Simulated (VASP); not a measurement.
# CrB4 (Immm) in VASP: relaxation of cell and atoms with r2SCAN+rVV10

Aim: the relaxation of cell and atoms of CrB4 with r2SCAN+rVV10.

Program: VASP 6.6.1. These are calculated values, not measurements. Logs are shortened: lines on timing, memory, paths and dates and some standing lists are left out, and cuts for length are marked.

## (1) The cell of the first run

Symmetry: Immm, No. 71, orthorhombic system. Conventional cell: a = 2.872 Å, b = 4.748 Å, c = 5.486 Å, α = 90.00°, β = 90.00°, γ = 90.00°. Cr (site symmetry mmm) has 12 B at 2.10 to 2.22 Å within 2.8 Å. B (site symmetry m) has 4 B at 1.71 to 1.85 Å and 3 Cr at 2.10 to 2.22 Å within 2.3 Å.

## (2) Relaxation of cell and atoms, r2SCAN+rVV10, collinear spin, ferromagnetic start

File POSCAR:

```
CrB4
1.0
   -1.4358500000      2.3741000000      2.7428000000
    1.4358500000     -2.3741000000      2.7428000000
    1.4358500000      2.3741000000     -2.7428000000
Cr B
1 4
Direct
    0.0000000000      0.0000000000      0.0000000000
    0.1508000000      0.3441000000      0.8067000000
    0.8492000000      0.6559000000      0.1933000000
    0.4626000000      0.6559000000      0.8067000000
    0.5374000000      0.3441000000      0.1933000000
```

File INCAR.step1:

```
SYSTEM = CrB4
PREC = Accurate
ENCUT = 600
ISMEAR = -1
SIGMA = 0.05
LREAL = .FALSE.
LASPH = .TRUE.
NELM = 150
ISPIN = 2
MAGMOM = 3 0 0 0 0
LMAXMIX = 4
GGA = PE
ALGO = Normal
EDIFF = 1E-4
LWAVE = .TRUE.
LCHARG = .FALSE.
KPAR = 4
```

File INCAR.step2:

```
SYSTEM = CrB4
PREC = Accurate
ENCUT = 600
EDIFF = 1E-7
ISMEAR = -1
SIGMA = 0.05
LREAL = .FALSE.
LASPH = .TRUE.
NELM = 150
ALGO = Normal
ISIF = 3
LWAVE = .FALSE.
LCHARG = .FALSE.
ISPIN = 2
MAGMOM = 3 0 0 0 0
LORBIT = 11
LMAXMIX = 4
METAGGA = R2SCAN
LMIXTAU = .TRUE.
LUSE_VDW = .TRUE.
IVDW_NL = 2
BPARAM = 11.95
CPARAM = 0.0093
IBRION = 2
NSW = 80
EDIFFG = -0.01
ISTART = 1
KPAR = 4
```

File KPOINTS:

```
regular mesh
0
G
  13 13 13
  0 0 0
```

Potentials or basis: VASP PAW PBE potentials, release 64 (Cr_pv, B).

Started as:

```sh
> cat potpaw_PBE.64/Cr_pv/POTCAR potpaw_PBE.64/B/POTCAR > POTCAR
> cp INCAR.step1 INCAR
> mpirun -np 4 vasp_std > vasp.out
> cp INCAR.step2 INCAR
> mpirun -np 4 vasp_std > vasp.out
```

OUTCAR:

```text
SYSTEM = CrB4
   PREC = Accurate
   ENCUT = 600
   EDIFF = 1E-7
   ISMEAR = -1
   LREAL = .FALSE.
   LASPH = .TRUE.
   NELM = 150
   ISIF = 3
   ISPIN = 2
   LORBIT = 11
   METAGGA = R2SCAN
   IVDW_NL = 2
   BPARAM = 11.95
   IBRION = 2
   NSW = 80
   EDIFFG = -0.01
   ISTART = 1

 ion  position               nearest neighbor table
   1  0.000  0.000  0.000-   5 2.10   2 2.10   3 2.10   4 2.10   4 2.22   3 2.22   4 2.22   5 2.22
                             3 2.22   2 2.22   5 2.22   2 2.22
   2  0.151  0.344  0.807-   4 1.71   5 1.84   3 1.85   3 1.85   1 2.10   1 2.22   1 2.22
   3  0.849  0.656  0.193-   5 1.71   4 1.84   2 1.85   2 1.85   1 2.10   1 2.22   1 2.22
   4  0.463  0.656  0.807-   2 1.71   3 1.84   5 1.85   5 1.85   1 2.10   1 2.22   1 2.22
   5  0.537  0.344  0.193-   3 1.71   2 1.84   4 1.85   4 1.85   1 2.10   1 2.22   1 2.22

  LATTYP: Found a body centered orthorhombic cell.
 ALAT       =     2.8717000000
 B/A-ratio  =     1.6534456942
 C/A-ratio  =     1.9102273914

  Lattice vectors:

 A1 = (  -1.4358500000,   2.3741000000,   2.7428000000)
 A2 = (   1.4358500000,  -2.3741000000,   2.7428000000)
 A3 = (   1.4358500000,   2.3741000000,  -2.7428000000)

Analysis of symmetry for initial positions (statically):
=====================================================================
 Subroutine PRICEL returns:
 Original cell was already a primitive cell.

 Routine SETGRP: Setting up the symmetry group for a
 body centered orthorhombic supercell.

 Subroutine GETGRP returns: Found  8 space group operations
 (whereof  8 operations were pure point group operations)
 out of a pool of  8 trial point group operations.

The static configuration has the point symmetry D_2h.

Analysis of symmetry for dynamics (positions and initial velocities):
=====================================================================
 Subroutine PRICEL returns:
 Original cell was already a primitive cell.

 Routine SETGRP: Setting up the symmetry group for a
 body centered orthorhombic supercell.

 Subroutine GETGRP returns: Found  8 space group operations
 (whereof  8 operations were pure point group operations)
 out of a pool of  8 trial point group operations.

The dynamic configuration has the point symmetry D_2h.

Analysis of structural, dynamic, and magnetic symmetry:
=====================================================================
 Subroutine PRICEL returns:
 Original cell was already a primitive cell.

 Routine SETGRP: Setting up the symmetry group for a
 body centered orthorhombic supercell.

 Subroutine GETGRP returns: Found  8 space group operations
 (whereof  8 operations were pure point group operations)
 out of a pool of  8 trial point group operations.

The overall configuration has the point symmetry D_2h.

 Subroutine INISYM returns: Found  8 space group operations
 (whereof  8 operations are pure point group operations),
 and found     1 'primitive' translations

----------------------------------------------------------------------------------------

                                     Primitive cell

  volume of cell :      37.3992

  direct lattice vectors                    reciprocal lattice vectors
    -1.435850000  2.374100000  2.742800000     0.000000000  0.210606124  0.182295464
     1.435850000 -2.374100000  2.742800000     0.348225790  0.000000000  0.182295464
     1.435850000  2.374100000 -2.742800000     0.348225790  0.210606124  0.000000000

  length of vectors
     3.901405884  3.901405884  3.901405884     0.278543670  0.393055768  0.406959630

  position of ions in fractional coordinates (direct lattice)
     0.000000000  0.000000000  0.000000000
     0.150800000  0.344100000  0.806700000
     0.849200000  0.655900000  0.193300000
     0.462600000  0.655900000  0.806700000
     0.537400000  0.344100000  0.193300000

  ion indices of the primitive-cell ions
   primitive index   ion index
                 1           1
                 2           2
                 3           3
                 4           4
                 5           5

----------------------------------------------------------------------------------------

 KPOINTS: regular mesh

Automatic generation of k-mesh.
 Grid dimensions read from file:
 generate k-points for:   13   13   13

 Generating k-lattice:

  Cartesian coordinates                     Fractional coordinates (reciprocal lattice)
     0.000000000  0.016200471  0.014022728     0.076923077 -0.000000000  0.000000000
     0.026786599  0.000000000  0.014022728    -0.000000000  0.076923077  0.000000000
     0.026786599  0.016200471  0.000000000     0.000000000  0.000000000  0.076923077

  Length of vectors
     0.021426436  0.030235059  0.031304587

  Shift w.r.t. Gamma in fractional coordinates (k-lattice)
     0.000000000  0.000000000  0.000000000

 Subroutine IBZKPT returns following result:
 ===========================================

 Found    343 irreducible k-points:

 Following reciprocal coordinates:
            Coordinates               Weight
  0.000000  0.000000  0.000000      1.000000
  0.076923 -0.000000  0.000000      4.000000
  0.153846  0.000000  0.000000      4.000000
  0.230769  0.000000  0.000000      4.000000
  0.307692  0.000000  0.000000      4.000000
  0.384615  0.000000  0.000000      4.000000
[... 16 lines left out ...]
  0.153846  0.153846  0.000000      8.000000
  0.230769  0.153846  0.000000      8.000000
 [... further k-points ...]
   k-points           NKPTS =    343   k-points in BZ     NKDIM =    343   number of bands    NBANDS=     18
   number of dos      NEDOS =    301   number of ions     NIONS =      5
   total plane-waves  NPLWV =  32768
   dimension x,y,z NGX =    32 NGY =   32 NGZ =   32
   dimension x,y,z NGXF=    64 NGYF=   64 NGZF=   64
   ions per type =               1   4
   NGX,Y,Z   is equivalent  to a cutoff of  13.64, 13.64, 13.64 a.u.
   NGXF,Y,Z  is equivalent  to a cutoff of  27.27, 27.27, 27.27 a.u.
 SYSTEM =  CrB4
   PREC   = accura    normal or accurate (medium, high low for compatibility)
   ISTART =      1    job   : 0-new  1-cont  2-samecut
   ICHARG =      0    charge: 1-file 2-atom 10-const
   ISPIN  =      2    spin polarized calculation?
   LNONCOLLINEAR =      F non collinear calculations
   LSORBIT =      F    spin-orbit coupling
   LASPH  =      T    aspherical Exc in radial PAW
   ENCUT  =  600.0 eV  44.10 Ry    6.64 a.u.   7.79  7.79  7.79*2*pi/ulx,y,z
   NELM   =    150;   NELMIN=  2; NELMDL=  0     # of ELM steps
   EDIFF  = 0.1E-06   stopping-criterion for ELM
   LREAL  =      F    real-space projection
   EDIFFG = -.1E-01   stopping-criterion for IOM
   NSW    =     80    number of steps for IOM
   IBRION =      2    ionic relax: 0-MD 1-quasi-New 2-CG
   NFREE  =      1    steps in history (QN), initial steepest desc. (CG)
   ISIF   =      3    stress and relaxation
   ISYM   =      2    0-nonsym 1-usesym 2-fastsym
   POTIM  = 0.5000    time-step for ionic-motion
   TEBEG  =    0.0;   TEEND  =   0.0 temperature during run
   PSTRESS=    0.0 pullay stress
   NELECT =      24.0000    total number of electrons
   NUPDOWN=      -1.0000    fix difference up-down
   EMIN   =  10.00;   EMAX   =-10.00  energy-range for DOS
   EFERMI =   0.00;   METHOD = LEGACY
   ISMEAR =    -1;   SIGMA  =   0.05  broadening in eV -4-tet -1-fermi 0-gaus
   EFERMI_NEDOS =   21; number of points for ismear=-14 and -15
   IALGO  =     38    algorithm
   IMIX   =      4    mixing-type and parameters
     AMIX     =   0.40;   BMIX     =  1.00
     AMIX_MAG =   1.60;   BMIX_MAG =  1.00
  volume/ion in A,a.u.               =       7.48        50.48
  Fermi-wavevector in a.u.,A,eV,Ry     =   1.412075  2.668435 27.129425  1.993957
  Thomas-Fermi vector in A             =   2.533861
   LORBIT       =     11    0 simple, 1 ext, 2 COOP (PROOUT), +10 PAW based schemes
   METAGGA = R2SCAN    functional components
   LHFCALC =     F    Hartree Fock is set to
   AEXX    =    0.0000 exact exchange contribution
   IVDW_NL    =     2    kernel type
   BPARAM     =11.9500
   IVDW    =     0    specifies the selected vdW correction
   LEPSILON=     F    determine dielectric tensor
   LRPA    =     F    only Hartree local field effects (RPA)
 conjugate gradient relaxation of ions
 spin polarized calculation
  energy-cutoff  :      600.00
  volume of cell :       37.40
 maximum number of plane-waves:      1262
   NGX = 15   NGY = 15   NGZ = 15

--------------------------------------- Ionic step        1  -------------------------------------------

 number of electron      23.9999999 magnetization      -0.0000008

 number of electron      23.9999999 magnetization       0.0000002

 Free energy of the ion-electron system (eV)
  ---------------------------------------------------
  ext. energy  EPLUGINS =         0.00000000
  ---------------------------------------------------
  free energy    TOTEN  =       -45.40382568 eV

  energy without entropy =      -45.40051246  energy(sigma->0) =      -45.40216907

------------------------ aborting loop because EDIFF is reached ----------------------------------------

  FORCE on cell =-STRESS in cart. coord.  units (eV):
  Direction    XX          YY          ZZ          XY          YZ          ZX
  --------------------------------------------------------------------------------------
  -------------------------------------------------------------------------------------
  Total       -1.7715301     -0.8963358     -0.9708186      0.0000000      0.0000000      0.0000000
  in kB      -75.8921601    -38.3989286    -41.5897633      0.0000000      0.0000000      0.0000000
  external PRESSURE =     -51.9602840 kB  Pullay stress =       0.0000000 kB
[... 272 lines left out ...]
--------------------------------------- Ionic step        8  -------------------------------------------

 number of electron      24.0000001 magnetization      -0.0000000

 number of electron      24.0000001 magnetization       0.0000000

 Free energy of the ion-electron system (eV)
  ---------------------------------------------------
  ext. energy  EPLUGINS =         0.00000000
  ---------------------------------------------------
  free energy    TOTEN  =       -45.43101205 eV

  energy without entropy =      -45.42736618  energy(sigma->0) =      -45.42918911

 E-fermi :   8.7433     XC(G=0): -13.7823

 val. band max:        8.7181994331   @ k =   0.4615  -0.4615   0.3846
 cond. band min:       8.7493776791   @ k =  -0.4615  -0.2308   0.1538
 fundamental gap:      0.0311782460
 Fermi energy:         8.7432684607

 spin component 1

 k-point     1 :       0.0000    0.0000    0.0000
  band No.  band energies     occupation
      1     -35.9250      1.00000
      2     -35.9015      1.00000
      3     -35.8928      1.00000
      4      -6.8425      1.00000
      5       0.0208      1.00000
      6       2.4019      1.00000
[... 10 lines left out ...]
     17      13.4656      0.00000
     18      13.7436      0.00000
[... 466 lines left out ...]
      2     -35.9239      1.00000
      3     -35.9020      1.00000
      4      -5.4953      1.00000
      5      -1.7425      1.00000
      6       2.2029      1.00000
[... 10 lines left out ...]
     17      12.6928      0.00000
     18      15.5671      0.00000

 [... further k-points ...]

 spin component 2

 k-point     1 :       0.0000    0.0000    0.0000
  band No.  band energies     occupation
      1     -35.9250      1.00000
      2     -35.9015      1.00000
      3     -35.8928      1.00000
      4      -6.8425      1.00000
      5       0.0208      1.00000
      6       2.4019      1.00000
[... 10 lines left out ...]
     17      13.4656      0.00000
     18      13.7436      0.00000
[... 466 lines left out ...]
      2     -35.9239      1.00000
      3     -35.9020      1.00000
      4      -5.4953      1.00000
      5      -1.7425      1.00000
      6       2.2029      1.00000
[... 10 lines left out ...]
     17      12.6928      0.00000
     18      15.5671      0.00000

 [... further k-points ...]
[... 5 lines left out ...]
  --------------------------------------------------------------------------------------
  -------------------------------------------------------------------------------------
  Total       -0.0033735      0.0053140     -0.0010505      0.0000000      0.0000000      0.0000000
  in kB       -0.1472121      0.2318941     -0.0458418      0.0000000      0.0000000      0.0000000
  external PRESSURE =       0.0129467 kB  Pullay stress =       0.0000000 kB
[... 20 lines left out ...]
  FREE ENERGIE OF THE ION-ELECTRON SYSTEM (eV)
  ---------------------------------------------------
  free  energy   TOTEN  =       -45.4310120460 eV

  energy  without entropy=      -45.4273661823  energy(sigma->0) =      -45.42918911

 reached required accuracy - stopping structural energy minimisation

 total charge

# of ion       s       p       d       tot
------------------------------------------
    1        0.464   6.539   4.537  11.540
    2        0.707   1.269   0.000   1.976
    3        0.707   1.269   0.000   1.976
    4        0.707   1.269   0.000   1.976
    5        0.707   1.269   0.000   1.976
--------------------------------------------------
tot          3.292  11.617   4.537  19.446

 magnetization (x)

# of ion       s       p       d       tot
------------------------------------------
    1       -0.000   0.000  -0.000  -0.000
    2        0.000   0.000   0.000   0.000
    3        0.000   0.000   0.000   0.000
    4        0.000   0.000   0.000   0.000
    5        0.000   0.000   0.000   0.000
--------------------------------------------------
tot         -0.000   0.000  -0.000  -0.000
```

It took 20 min on 4 MPI ranks of Intel Xeon 6975P-C (Granite Rapids), shared host; peak memory 0.7 GiB.

What came out:

```
Free energy                                           : -45.4310 eV
Relaxed volume                                        : 7.34 Å³/atom
Relaxed cell                                          : a = 3.881 Å, b = 3.881 Å, c = 3.881 Å, α = 136.98°, β = 104.99°, γ = 90.58°
Space group after relaxing (to 0.05 Å)                : Immm (No. 71)
Energy gained by relaxing                             : 5.4 meV/atom
Ionic steps                                           : 8
Pressure after relaxing                               : 0.0 GPa
Band gap on the k mesh                                : zero (filled and empty bands overlap)
Net moment                                            : 0.00 μB per cell
Valence electrons inside the program's atomic spheres : Cr 11.54; B 1.98
```

Step by step:
```csv
step,energy change (eV),largest force (eV/Å),pressure (GPa),volume (Å³)
1,0.0000,0.4551,-5.20,37.40
2,-0.0122,0.3139,5.23,36.10
3,-0.0258,0.1141,0.61,36.64
4,-0.0270,0.0072,-0.25,36.73
5,-0.0270,0.0151,-0.11,36.71
6,-0.0272,0.0164,0.12,36.70
7,-0.0272,0.0126,0.08,36.70
8,-0.0272,0.0014,0.00,36.71
```

Final structure:
```cif
data_structure
_symmetry_space_group_name_H-M 'P 1'
_symmetry_Int_Tables_number 1
_cell_length_a 3.8808
_cell_length_b 3.8808
_cell_length_c 3.8808
_cell_angle_alpha 136.981
_cell_angle_beta 104.994
_cell_angle_gamma 90.582
_cell_volume 36.71
loop_
_atom_site_label
_atom_site_type_symbol
_atom_site_fract_x
_atom_site_fract_y
_atom_site_fract_z
_atom_site_occupancy
Cr1 Cr 0.00000 0.00000 0.00000 1
B1 B 0.14618 0.34221 0.80397 1
B2 B 0.85382 0.65779 0.19603 1
B3 B 0.46176 0.65779 0.80397 1
B4 B 0.53824 0.34221 0.19603 1
```

Levels at points of the mesh, in eV from the Fermi level:
Spin up:
```tsv
k point	band 10	band 11	band 12	band 13	band 14	band 15
(0.00, 0.00, 0.00)	-2.79	-2.57	-0.76	3.51	3.91	4.22
```
Spin down:
```csv
k point,band 8,band 9,band 10,band 11,band 12,band 13,band 14,band 15,band 16,band 17
"(0.00, 0.00, 0.00)",-5.17,-4.57,-2.79,-2.57,-0.76,3.51,3.91,4.22,4.72,4.72
```

Caveat: the starting moments collapsed, and a magnetic state may lie lower; the PAW data sets were made with another functional, which shifts forces and pressure a little.
